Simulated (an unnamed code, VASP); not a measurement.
# Cross-check of CO2 between VASP and the unnamed code

One calculation is typed for both programs; each brings its own data sets. How far apart do they land? The two relaxations start from unlike cells of this crystal (the structure described is the unnamed code's start), so only their ends are compared.

Main program and level: unnamed code; plane waves, with VASP 6.6.1 beside it; PBEsol.

## 1. The starting structure

The structure is tetragonal, space group P4_2/mnm (No. 136). The conventional cell has a = 4.595 Å, b = 4.595 Å, c = 4.785 Å, α = 90.00°, β = 90.00°, γ = 90.00°. C has 2 O at 1.17 Å nearest. Nearest to O lie 1 C at 1.17 Å. Farther neighbours and most contacts between anions are not listed.

## 2. VASP: relaxation of cell and atoms, PBEsol, pair 1

The relaxed volume is the usual yardstick between codes: in a stiff, nearly cubic crystal its relative difference is about their pressure difference at one cell divided by the bulk modulus.

Lines of VASP's logs that name or quote its potential files are left out.

Contents of INCAR:

```
SYSTEM = CO2
PREC = Accurate
ENCUT = 600
EDIFF = 1E-07
NELM = 120
ISMEAR = 0
SIGMA = 0.02
LREAL = .FALSE.
ALGO = Normal
GGA = PS
NBANDS = 22
LORBIT = 11
LWAVE = .FALSE.
LCHARG = .FALSE.
ISIF = 3
IBRION = 2
NSW = 80
EDIFFG = -0.005
LASPH = .TRUE.
GGA_COMPAT = .FALSE.
NELMIN = 4
EFERMI = MIDGAP
KPAR = 2
```

Contents of POSCAR:

```
CO2
1.0
    4.4399899136      0.0000000000      0.0000000000
    0.0000000000      4.4399899136      0.0000000000
    0.0000000000      0.0000000000      4.5640987643
C O
2 4
Direct
    0.5000000000      0.5000000000      0.5000001045
    0.0000000000      0.0000000000      0.0000000000
    0.3132057456      0.6867942544      0.5000001045
    0.6867942544      0.3132057456      0.5000001045
    0.1867942544      0.1867942544      0.0000000000
    0.8132057456      0.8132057456      0.0000000000
```

Contents of KPOINTS:

```
Automatic mesh
0
Gamma
6 6 4
0 0 0
```

PAW data sets: C and O (PBE family, release 64).

Run with:

```console
$ mpirun -np 2 vasp_std
```

Numbers of over 12 decimals in the logs are rounded to 6 here.

The program printed:

```text
[banner, memory and clock lines left out]
running    2 mpi-ranks, on    1 nodes
 distrk:  each k-point on    1 cores,    2 groups
 distr:  one band on    1 cores,    1 groups

 POSCAR found type information on POSCAR C O
 POSCAR found :  2 types and       6 ions
|                                                                             |
|               ----> ADVICE to this user running VASP <----                  |
|                                                                             |
|     You enforced a specific xc type in the INCAR file but a different       |
|     [... a line on the potential file left out ...]
|     I HOPE YOU KNOW WHAT YOU ARE DOING!                                     |
|                                                                             |

 LDA part: xc-table for (Slater+PW92), standard interpolation
 POSCAR, INCAR and KPOINTS ok, starting setup
 FFT: planning ... GRIDC
 FFT: planning ... GRID_SOFT
 FFT: planning ... GRID
 WAVECAR not read
 entering main loop
       N       E                     dE             d eps       ncg     rms          rms(c)
DAV:   1     0.202700108763E+03    0.20270E+03   -0.18207E+04  1320   0.148E+03
DAV:   2    -0.367605749429E+02   -0.23946E+03   -0.23141E+03  1886   0.316E+02
DAV:   3    -0.504340644816E+02   -0.13673E+02   -0.13607E+02  1656   0.784E+01
DAV:   4    -0.505748046469E+02   -0.14074E+00   -0.14053E+00  1422   0.910E+00
DAV:   5    -0.505768351607E+02   -0.20305E-02   -0.20303E-02  1572   0.107E+00    0.130E+01
DAV:   6    -0.479138791767E+02    0.26630E+01   -0.79642E+00  1518   0.210E+01    0.606E+00
DAV:   7    -0.477160732937E+02    0.19781E+00   -0.39477E-01  1536   0.505E+00    0.339E+00
DAV:   8    -0.476560758303E+02    0.59997E-01   -0.28289E-01  1512   0.362E+00    0.682E-01
DAV:   9    -0.476512410283E+02    0.48348E-02   -0.23430E-02  1506   0.118E+00    0.282E-01
DAV:  10    -0.476520337607E+02   -0.79273E-03   -0.42207E-03  1584   0.463E-01    0.568E-02
DAV:  11    -0.476522841866E+02   -0.25043E-03   -0.14868E-04  1542   0.865E-02    0.174E-02
DAV:  12    -0.476523382637E+02   -0.54077E-04   -0.36594E-05  1554   0.427E-02    0.363E-03
DAV:  13    -0.476523408706E+02   -0.26069E-05   -0.25303E-06  1548   0.104E-02    0.147E-03
DAV:  14    -0.476523408601E+02    0.10530E-07   -0.96529E-08  1102   0.243E-03
   1 F= -.47652341E+02 E0= -.47652341E+02  d E =-.476523E+02
[... from here on, the cycles between the ionic steps are left out ...]
   2 F= -.47652289E+02 E0= -.47652289E+02  d E =0.522171E-04
   3 F= -.47652351E+02 E0= -.47652351E+02  d E =-.103342E-04
   4 F= -.47652402E+02 E0= -.47652402E+02  d E =-.504883E-04
   5 F= -.47652478E+02 E0= -.47652478E+02  d E =-.126763E-03
   6 F= -.47652601E+02 E0= -.47652601E+02  d E =-.250038E-03
   7 F= -.47652736E+02 E0= -.47652736E+02  d E =-.384906E-03
   8 F= -.47652222E+02 E0= -.47652222E+02  d E =0.513602E-03
 trial-energy change:    0.000514  1 .order    0.000515   -0.000192    0.001222
 step:   0.1511(harm=  0.1502)  dis= 0.00016  next Energy=   -47.652749 (dE=-0.131E-04)
 bond charge predicted
       N       E                     dE             d eps       ncg     rms          rms(c)
DAV:   1    -0.476531456067E+02   -0.92303E-03   -0.61698E-02  1320   0.195E+00    0.147E-01
DAV:   2    -0.476528409244E+02    0.30468E-03   -0.20409E-03  1608   0.340E-01    0.617E-02
DAV:   3    -0.476527542918E+02    0.86633E-04   -0.15988E-04  1614   0.958E-02    0.272E-02
DAV:   4    -0.476527489767E+02    0.53151E-05   -0.37938E-05  1590   0.438E-02    0.119E-02
DAV:   5    -0.476527490701E+02   -0.93381E-07   -0.30440E-06  1548   0.128E-02    0.254E-03
DAV:   6    -0.476527490424E+02    0.27664E-07   -0.29635E-07  1134   0.473E-03
   9 F= -.47652749E+02 E0= -.47652749E+02  d E =-.129421E-04
 curvature:  -0.13 expect dE=-0.391E-06 dE for cont linesearch -0.515E-08
 trial: gam= 0.10978 g(F)=  0.961E-06 g(S)=  0.211E-05 ort =-0.344E-05 (trialstep = 0.917E+00)
 search vector abs. value=  0.585E-05
 reached required accuracy - stopping structural energy minimisation
```

Parts of OUTCAR (step 2):

```text
ion  position               nearest neighbor table
   1  0.500  0.500  0.500-   3 1.17   4 1.17
   2  0.000  0.000  0.000-   5 1.17   6 1.17
   3  0.313  0.687  0.500-   1 1.17
   4  0.687  0.313  0.500-   1 1.17
   5  0.187  0.187  0.000-   2 1.17
   6  0.813  0.813  0.000-   2 1.17

  LATTYP: Found a simple tetragonal cell.
 ALAT       =     4.4399899136
 C/A-ratio  =     1.0279525074

 Subroutine GETGRP returns: Found 16 space group operations
 (whereof  8 operations were pure point group operations)

The static configuration has the point symmetry D_2h.
 The point group associated with its full space group is D_4h.

 Found     30 irreducible k-points:

   k-points           NKPTS =     30   k-points in BZ     NKDIM =     30   number of bands    NBANDS=     22

   dimension x,y,z NGX =    36 NGY =   36 NGZ =   36
   dimension x,y,z NGXF=    72 NGYF=   72 NGZF=   72

   ENCUT  =  600.0 eV  44.10 Ry    6.64 a.u.   8.87  8.87  9.12*2*pi/ulx,y,z

   NELECT =      32.0000    total number of electrons

 k-points in reciprocal lattice and weights: Automatic mesh
   0.00000000  0.00000000  0.00000000       0.007
   0.16666667  0.00000000  0.00000000       0.028
   0.33333333  0.00000000  0.00000000       0.028
   0.50000000  0.00000000  0.00000000       0.014
   0.16666667  0.16666667  0.00000000       0.028
   0.33333333  0.16666667  0.00000000       0.056
   0.50000000  0.16666667  0.00000000       0.028
   0.33333333  0.33333333  0.00000000       0.028
   0.50000000  0.33333333  0.00000000       0.028
[...]
0.50000000  0.33333333  0.50000000       0.028
   0.50000000  0.50000000  0.50000000       0.007

 average (electrostatic) potential at core
       1 -58.7578       2 -58.7578       3 -77.5320       4 -77.5320       5 -77.5320
       6 -77.5320

 E-fermi :  -0.4870

 k-point     1 :       0.0000    0.0000    0.0000
  band No.  band energies     occupation
    ...
     12      -7.1371      2.00000
     13      -4.8373      2.00000
     14      -4.0800      2.00000
     15      -4.0800      2.00000
     16      -4.0182      2.00000
     17       2.7715      0.00000
     18       3.8574      0.00000
     19       4.2911      0.00000
     20       4.2911      0.00000
     21       5.2149      0.00000
    ...

 k-point     2 :       0.1667    0.0000    0.0000
  band No.  band energies     occupation
    ...
     12      -7.2095      2.00000
     13      -4.6941      2.00000
     14      -4.0818      2.00000
     15      -4.0795      2.00000
     16      -3.9909      2.00000
     17       3.0753      0.00000
     18       3.9360      0.00000
     19       4.3155      0.00000
     20       4.3172      0.00000
     21       5.0988      0.00000
    ...

 k-point     3 :       0.3333    0.0000    0.0000
  band No.  band energies     occupation
    ...
     12      -7.3020      2.00000
     13      -4.3853      2.00000
     14      -4.0833      2.00000
     15      -4.0795      2.00000
     16      -3.9847      2.00000
     17       3.9105      0.00000
     18       4.1529      0.00000
     19       4.3657      0.00000
     20       4.4083      0.00000
     21       4.8098      0.00000
    ...

  Total        0.0067213      0.0067213      0.0131153      0.0000000      0.0000000      0.0000000
  in kB        0.1180375      0.1180375      0.2303264      0.0000000      0.0000000      0.0000000
  external PRESSURE =       0.1554671 kB  Pullay stress =       0.0000000 kB

  energy-cutoff  :      600.00
  volume of cell :       91.23
      direct lattice vectors                 reciprocal lattice vectors
     4.454094390  0.000000000  0.000000000     0.224512530 -0.000000000  0.000000000
     0.000000000  4.454094390  0.000000000     0.000000000  0.224512530  0.000000000
     0.000000000  0.000000000  4.598600169     0.000000000  0.000000000  0.217457479

 POSITION                                       TOTAL-FORCE (eV/Angst)
 -----------------------------------------------------------------------------------
      2.22705      2.22705      2.29930        -0.000000      0.000000      0.000000
      0.00000      0.00000      0.00000         0.000000      0.000000      0.000000
      1.39759      3.05650      2.29930        -0.001578      0.001578      0.000000
      3.05650      1.39759      2.29930         0.001578     -0.001578      0.000000
      0.82945      0.82945      0.00000         0.001578      0.001578      0.000000
      3.62464      3.62464      0.00000        -0.001578     -0.001578      0.000000
 -----------------------------------------------------------------------------------
    total drift:                               -0.000000      0.000000     -0.001663

  FREE ENERGIE OF THE ION-ELECTRON SYSTEM (eV)
  ---------------------------------------------------
  free  energy   TOTEN  =       -47.6527490424 eV

  energy  without entropy=      -47.6527490424  energy(sigma->0) =      -47.65274904

 reached required accuracy - stopping structural energy minimisation

 total charge
# of ion       s       p       d       tot
------------------------------------------
    1        0.927   1.803   0.000   2.730
    2        0.927   1.803   0.000   2.730
    3        1.595   3.544   0.000   5.139
    4        1.595   3.544   0.000   5.139
    5        1.595   3.544   0.000   5.139
    6        1.595   3.544   0.000   5.139
--------------------------------------------------
tot          8.235  17.781   0.000  26.016

[... 3 further parts left out ...]
```

CONTCAR:

```
CO2
   1.00000000000000
     4.4540943902295114    0.0000000000000000    0.0000000000000000
     0.0000000000000000    4.4540943902295114    0.0000000000000000
     0.0000000000000000    0.0000000000000000    4.5986001689616698
  C               O
     2     4
Direct
     0.5000000000000000    0.5000000000000000    0.5000001045000033
     0.0000000000000000    0.0000000000000000    0.0000000000000000
     0.3137775228835460    0.6862224771164540    0.5000001045000033
     0.6862224771164540    0.3137775228835460    0.5000001045000033
     0.1862224771164540    0.1862224771164540    0.0000000000000000
     0.8137775228835460    0.8137775228835460    0.0000000000000000
```

The run keeps the 16 symmetry operations of its start, so it cannot find a distortion of lower symmetry.

## 3. The unnamed code: relaxation of cell and atoms, PBEsol, pair 1

The unnamed code runs on its default PAW (the set named soft_2) files.

Its own start cell and the same functional, mesh and smearing now go to the unnamed code, which takes its cutoff from its data sets.

Contents of input.yaml:

```yaml
crystal:
  lattice:
    - [4.5946378873, 0.0, 0.0]
    - [0.0, 4.5946378873, 0.0]
    - [0.0, 0.0, 4.7847854472]
  atoms:
    - { symbol: C, position: [0.5, 0.5, 0.5] }
    - { symbol: C, position: [0.0, 0.0, 0.0] }
    - { symbol: O, position: [0.3203917184, 0.6796082816, 0.5] }
    - { symbol: O, position: [0.6796082816, 0.3203917184, 0.5] }
    - { symbol: O, position: [0.1796082816, 0.1796082816, 0.0] }
    - { symbol: O, position: [0.8203917184, 0.8203917184, 0.0] }
kpoints:
  mp_grid: { grid: [6, 6, 4] }
hamiltonian:
  xc: pbesol
scf:
  occupations: { method: gaussian, width: 0.02 }
output:
  forces: true
  stress: true
  eigenvalues: true
relax:
  adjacent_minimum: "off"
  f_tol: 0.005
  max_steps: 80
  cell: { stress_tol: 0.05 }
```

Run with:

```console
$ dft run input.yaml --threads 8 --pin off --max-ram 14336MiB --backend cpu --events-out ev --progress --plain --runs-dir out
```

The program printed:

```text
Engine: dft, aarch64-unknown-linux-gnu
Pseudopotentials: kind: paw
Pseudopotential: C, paw, valence charge 4, recommended cutoff 420 eV (normal), C.paw
Pseudopotential: O, paw, valence charge 6, recommended cutoff 420 eV (normal), O.paw
Functional definition: PBEsol
  exchange = pbesol_x
  correlation = pbesol_c
Crystal: 6 atoms, lattice volume = 101.010 Å³
Basis set: ecut = 420 eV, 1975 PW (Γ), exchange–correlation on 64×64×64 points (8 copies of the dense FFT grid, shifted against one another)
Bands: 22, of which v1, the nominal top of the filled ones, is band 16 counted from 1 (15 counted from 0)
Symmetry: 16 space group operations
Space group: P42/mnm (ITA 136), of the structure as read, at distance tolerance 4.7e-5 Å
k-points: 30 of 144
Non-local potential: C, projectors of the file, l = 0: 2, l = 1: 2, l = 2: 1
Non-local potential: O, projectors of the file, l = 0: 2, l = 1: 2, l = 2: 1
PAW form: soft (Blöchl's): semilocal exchange-correlation on the pseudo side does not see the compensation charge
PAW frozen core: C, regenerated for the run's functional, and the local potential with it (the file was generated under x = pbe(κ = 0.804, μ = 0.219515), c = pbe(β = 0.066725))
PAW frozen core: O, regenerated for the run's functional, and the local potential with it (the file was generated under x = pbe(κ = 0.804, μ = 0.219515), c = pbe(β = 0.066725))
PAW one-centre angular grid: C, 110 points (default); XC on 64 Gauss nodes
PAW one-centre angular grid: O, 110 points (default); XC on 64 Gauss nodes
Initial density: superposition of atomic densities (neutral atoms: chi_scale 0, normalization atom), corrected by the library's trained network
Initial wavefunctions: pseudopotential atomic-orbital guess
Functional: x = pbesol(κ = 0.804, μ = 0.123457), c = pbesol(β = 0.046)
SCF iter   1: F=—  HF=-2734.502661 eV  |F-HF|=—  |Δ(HF+E_count)|=         —  Δρ=9.38e-3  dr2=5.79e-2  ethr=1.77e-3  ⟨swp⟩=6.1  Hψ=3231  notcnv=0
preconditioner: auto → Resta (q_TF=auto, 2.253 Å⁻¹)  ε∞=2.8  [insulator: Δε(μ)=6.489 eV  Ē_g=15.745 eV  σ=0.020 eV  W_gap=1.00  n_scr=18 (ndim 8)  ℏωp=20.9 eV  f_vac=0.265  D(μ)=0.00/eV (n_scr^D=0)  ε∞_Penn≈2.8]
SCF iter   2: F=—  HF=-2734.491072 eV  |F-HF|=—  |Δ(HF+E_count)|=   1.16e-2  Δρ=2.70e-3  dr2=5.79e-3  ethr=1.81e-4  ⟨swp⟩=2.0  Hψ=1452  notcnv=0  defer=48
SCF iter   3: F=—  HF=-2734.490773 eV  |F-HF|=—  |Δ(HF+E_count)|=   2.99e-4  Δρ=1.16e-3  dr2=8.23e-4  ethr=1.81e-5  ⟨swp⟩=2.0  Hψ=1105  notcnv=0  defer=48
SCF iter   4: F=—  HF=-2734.491311 eV  |F-HF|=—  |Δ(HF+E_count)|=   5.38e-4  Δρ=2.73e-4  dr2=6.13e-5  ethr=2.57e-6  ⟨swp⟩=2.5  Hψ=1108  notcnv=0  defer=48
SCF iter   5: F=—  HF=-2734.491368 eV  |F-HF|=—  |Δ(HF+E_count)|=   5.74e-5  Δρ=3.25e-5  dr2=1.47e-6  ethr=1.91e-7  ⟨swp⟩=2.0  Hψ=940  notcnv=0  defer=48
SCF iter   6: F=-2734.491373 eV  HF=-2734.491373 eV  |F-HF|=5.59e-8  |Δ(HF+E_count)|=   4.23e-6  Δρ=4.89e-6  dr2=2.23e-8  ethr=3.13e-10  ⟨swp⟩=7.9  Hψ=3263  notcnv=0
SCF 1 converged in 6 iterations: F = -2734.491373 eV  dr2 = 2.23e-8
  greatest PAW one-centre occupation: 0.883 electrons in one spin orbital (limit 2), on the O atom at site 3 (counted from 0), in its partial waves of l = 0
relax step   1: F+E_penalty+E_count = -2734.49137276 eV  Δ(F+E_penalty+E_count) = +0.000e0 eV  max|allowed force component| = 3.948e-4 eV/Å  Δτ_max = 0.0000 Å  P = -0.001 GPa  Ω = 101.010 Å³  (6 SCF iters, dr2 threshold 1.00e-7 eV, accepted)
[...]
relax step   2: F+E_penalty+E_count = -2734.49152223 eV  Δ(F+E_penalty+E_count) = -1.495e-4 eV  max|allowed force component| = 6.528e-5 eV/Å  Δτ_max = 0.0009 Å  P = +0.001 GPa  Ω = 101.014 Å³  energy of the carried Pulay correction = +8.947e-5 eV  (5 SCF iters, dr2 threshold 6.39e-9 eV, accepted)
[...]
relax step   3: F+E_penalty+E_count = -2734.49165096 eV  Δ(F+E_penalty+E_count) = -1.287e-4 eV  max|allowed force component| = 2.862e-4 eV/Å  Δτ_max = 0.0020 Å  P = +0.001 GPa  Ω = 101.050 Å³  energy of the carried Pulay correction = +1.647e-4 eV  (7 SCF iters, accepted)
[...]
relax step   4: F+E_penalty+E_count = -2734.49190539 eV  Δ(F+E_penalty+E_count) = -2.544e-4 eV  max|allowed force component| = 1.588e-4 eV/Å  Δτ_max = 0.0000 Å  P = -0.001 GPa  Ω = 101.050 Å³  stress off target by 4.90e-2 GPa  SCF on the basis re-selected at this cell (its energy is not comparable with the rows above)  (5 SCF iters)
basis re-selected at this cell: Δ(F+E_penalty+E_count) = -2.544e-4 eV, ΔP = -0.002 GPa vs the last step (what re-selecting the basis moved, of the pressure what is left beyond the Pulay correction that the steps carried, after the strain that the cell walked since its last selection, with what the two solves' SCF thresholds leave and, on support functions, any second-order correction that the steps lacked; it is no m [...]
SCF converged after 5 iterations
Free energy (F): -2734.491905 eV
Harris-Foulkes:  -2734.491905 eV  (|F-HF|=1.14e-10)
Internal energy: -2734.491905 eV  (E = F + TS)
E sigma→0 (E₀):  -2734.491905 eV
Fermi energy:    0.319009 eV
--- Per-component energies (eV) ---
  E_band       = -323.187116
  E_kinetic    = 868.141410
  E_local      = -2563.869157  (includes V_loc(G=0)·N_el)
  E_nonlocal   = 251.682706
  E_hartree    = 878.903869
  E_xc         = -377.103164
  E_vxc        = -479.014714  (∫ρ·V_xc dr)
  E_paw        = -801.261030  (= ΣΔE_a)
  E_vpaw       = -157.944838  (= ΣTr[D̂ρ^β])
  E_aug_tail   = 0.009725  (compensation charges beyond the density's cutoff)
  E_ewald      = -991.179617
  E_core_change = 0.183353  (= ΣΔE_core)
  E_smearing   = -0.000000  (= −TS)
  E_closure    = -0.000000  (closes the sum)
  Σ components = -2734.491905   (vs F -2734.491905, Δ=0.00e0)
--- Forces (eV/Å), atoms counted from 1 ---
  atom   1  C      0.00000000    -0.00000000     0.00000000
  atom   2  C      0.00000000     0.00000000     0.00000000
  atom   3  O     -0.00015878     0.00015878     0.00000000
  atom   4  O      0.00015878    -0.00015878     0.00000000
  atom   5  O      0.00015878     0.00015878     0.00000000
  atom   6  O     -0.00015878    -0.00015878     0.00000000
  max |Σ_I F_I| component: 3.47e-18 eV/Å
--- Stress (GPa, compression-positive) ---
        0.022831      -0.000000       0.000000
       -0.000000       0.022831       0.000000
        0.000000       0.000000      -0.049048
  P = ⅓ Tr σ = -0.0011 GPa (-0.011 kbar)
--- Band table (eV; the first three rows and the last of 30) ---
  k-point 0: bands = [... 12 lower, -3.8249, -3.2357, -3.2357, -3.1846, 3.6151, 4.9273, 5.2865, 5.2865, ... 2 higher]
  k-point 1: bands = [... 12 lower, -3.7346, -3.2821, -3.2432, -3.2432, 4.0952, 5.0884, 5.3281, 5.3281, ... 2 higher]
  k-point 2: bands = [... 12 lower, -3.5118, -3.5118, -3.2505, -3.2505, 5.0737, 5.0737, 5.3689, 5.3689, ... 2 higher]
  k-point 29: bands = [... 12 lower, -3.2759, -3.2759, -2.9771, -2.9771, 5.0303, 5.0303, 5.4772, 5.4772, ... 2 higher]
--- Relaxed structure (3 steps of the walk, 3 accepted, 1 SCFs on fresh bases) ---
  F+E_penalty+E_count = -2734.49190539 eV   max|allowed force component| = 1.588e-4 eV/Å   (the final SCF, on the basis selected at the relaxed cell)
  cell:  # Å, volume = 101.0505 Å³
    - [4.605997, 0, 0.0]
    - [0, 4.605997, 0.0]
    - [0.0, 0.0, 4.763114]
  atoms:
    - { symbol: C, position: [0.5, 0.5, 0.5] }
    - { symbol: C, position: [0, 0, 0.0] }
    - { symbol: O, position: [0.320836, 0.679164, 0.5] }
    - { symbol: O, position: [0.679164, 0.320836, 0.5] }
    - { symbol: O, position: [0.179164, 0.179164, 0.0] }
    - { symbol: O, position: [0.820836, 0.820836, 0.0] }
```

Wall time 1.9 s (8 threads of Arm Neoverse V2, shared host); peak memory 0.46 GiB.

## 4. Comparison

Known differences besides the potentials themselves: the cutoff is 420 eV in the unnamed code and 600 eV in VASP; the unnamed code makes its cores anew for this functional, VASP keeps those of its PBE data sets; the unnamed code adds a Pulay correction to the stress that steers its cell, VASP none. Total energies have different zeros and are not compared.

The two programs side by side:

| quantity | unnamed code | VASP | difference |
| --- | --- | --- | --- |
| volume (Å³) | 101.05 | 91.23 | +10.76 % |
| edge a after relaxation, in the typed setting (Å) | 4.606 | 4.454 | +3.41 % |
| edge c after relaxation, in the typed setting (Å) | 4.763 | 4.599 | +3.58 % |

(Part 1 of 2 ends here.)

[Lines on the potential files, build, host, timing and source positions are cut from VASP's logs without a mark.]

[Logs are printed without paths, hosts, clocks, repeated set-up lines and the standing remarks that a program may print on its own settings, such as how far it seeks lower states.]

[Hosts, paths, dates, database ids (printed as entryN), source tags and the programs' standing remarks are cut or masked in the printed files.]

[VASP runs that did not converge can be left out without a line of their own.]
